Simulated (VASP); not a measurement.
**Ca2CuS2O2 under changes of volume**

One of the cells (16.838 Å³/atom); the others are scaled copies at fixed shape and fractional positions:

```
Cu Ca S O
1.0
     3.88808    0.00000    0.00000
     0.00000    3.88808    0.00000
     0.00000    0.00000    7.79677
Cu Ca S O
1 2 2 2
Cartesian
  0.0000 0.0000 3.8984
  1.9440 1.9440 2.2758
  1.9440 1.9440 5.5210
  0.0000 0.0000 1.0784
  0.0000 0.0000 6.7184
  1.9440 0.0000 3.8984
  0.0000 1.9440 3.8984
```

The cell comes from a database or a generator and needn't be the stable form of this composition.

| Property | Result |
| --- | --- |
| Program | VASP 6.6.1 |
| Functional | PBE |
| Potentials or basis | VASP PAW PBE potentials, release 64 (Cu, Ca_sv, S, O) |
| Cutoff | 520 eV |
| k mesh | 7 × 7 × 4 |
| Occupations | fermi-dirac, width 0.05 eV |
| Spin | no spin polarisation |

| volume (Å³/atom) | energy over the lowest point (meV/atom) | pressure (GPa) | largest force (eV/Å) |
| --- | --- | --- | --- |
| 15.517 | 20.07 | 6.6 | 0.273 |
| 15.847 | 8.68 | 4.3 | 0.161 |
| 16.178 | 1.85 | 2.2 | 0.067 |
| 16.838 | 0.00 | -1.4 | 0.236 |
| 17.168 | ? | ? | ? |
| 17.498 | 11.36 | -4.2 | 0.383 |

What does the run at 17.168 Å³/atom give?

Energy over the lowest point 4.20 meV/atom; pressure -2.9 GPa; largest force 0.312 eV/Å.

Worked out: A Birch-Murnaghan fit of order 3 (a polynomial in V^(-2/3)) to the other rows has its minimum at 16.59 Å³/atom with B0 = V·E''(V) = 87 GPa and B' = 4.4 at fixed shape and positions, which overstates the stiffness. It gives 4.20 meV/atom at 17.168 Å³/atom, against the run's 4.20, and -dE/dV = -2.8 GPa, against -2.9.

Energies are extrapolated to zero smearing.

Caveats: an odd number of electrons without spin polarisation forces a metal; a magnetic or distorted state may lie lower; the run has no spin polarisation.

Timing: 6 timed runs behind this (PBE equation of state; inputs of 7 atoms) needed 3.2 to 5 min of wall time each (median 4.3 min), on one MPI rank of Intel Xeon Platinum 8259CL (Skylake/Cascade Lake). Launch command: `mpirun -np 1 vasp_std > vasp.out`. The hosts were shared with other jobs.
